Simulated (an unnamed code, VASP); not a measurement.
## Li16TeS7 (a cell with a defect) in VASP and in the unnamed code

```
CELL_PARAMETERS angstrom
0.00000 5.68900 5.68900
5.68900 0.00000 5.68900
5.68900 5.68900 0.00000
ATOMIC_POSITIONS crystal
Li 0.13201 0.13201 0.13201
Li 0.13201 0.13201 0.60396
Li 0.13201 0.60396 0.13201
Li 0.12801 0.62400 0.62400
Li 0.60396 0.13201 0.13201
Li 0.62400 0.12801 0.62400
Li 0.62400 0.62400 0.12801
Li 0.62400 0.62400 0.62400
Li 0.37600 0.37600 0.37600
Li 0.37600 0.37600 0.87199
Li 0.37600 0.87199 0.37600
Li 0.39604 0.86799 0.86799
Li 0.87199 0.37600 0.37600
Li 0.86799 0.39604 0.86799
Li 0.86799 0.86799 0.39604
Li 0.86799 0.86799 0.86799
Te 0.00000 0.00000 0.00000
S 0.00000 0.00000 0.50000
S 0.00000 0.50000 0.00000
S 0.00000 0.50000 0.50000
S 0.50000 0.00000 0.00000
S 0.50000 0.00000 0.50000
S 0.50000 0.50000 0.00000
S 0.50000 0.50000 0.50000
```

Alike in both runs: functional PBE; k mesh 3 × 3 × 3; occupations fermi-dirac, width 0.01 eV; no spin polarisation.

The unnamed code relaxed the structure, and its values are those at the end. VASP's run is a single point on that final structure, the one shown.

```csv
,VASP,unnamed code
version,VASP 6.6.1,unnamed code
potentials or method,"VASP PAW PBE potentials, release 64 (Li_sv, Te, S)","plane-wave PAW, scalar-relativistic"
plane-wave cutoff (eV),520,420
valence electrons in the cell,96,106
```

```csv
,VASP,unnamed code,unnamed code less VASP
gap on the k mesh at the Fermi level (eV),2.62,2.62,+0.004
rms of the force components (eV/Å),0.015,0.015,-0.0001
```

The two sets of potentials don't hold the same shells in valence. The unnamed code warned: «gradients_without_spin_orbit».

Caveats: spin-orbit coupling is left out, which moves the levels of the heavy elements. PBE gaps usually lie below the measured ones, often by a third to a half.

Time and hardware:

- unnamed code: 26 s of wall time on 1 thread of an Arm Neoverse V2, started by `dft run input.yaml --threads 1 --pin off --max-ram 2560MiB --backend cpu --events-out ev --progress --plain --runs-dir out`.

Each run was timed once on a shared host, so it is rough. The unnamed code's time covers its whole relaxation, of 4 steps. The unnamed code was a development build.
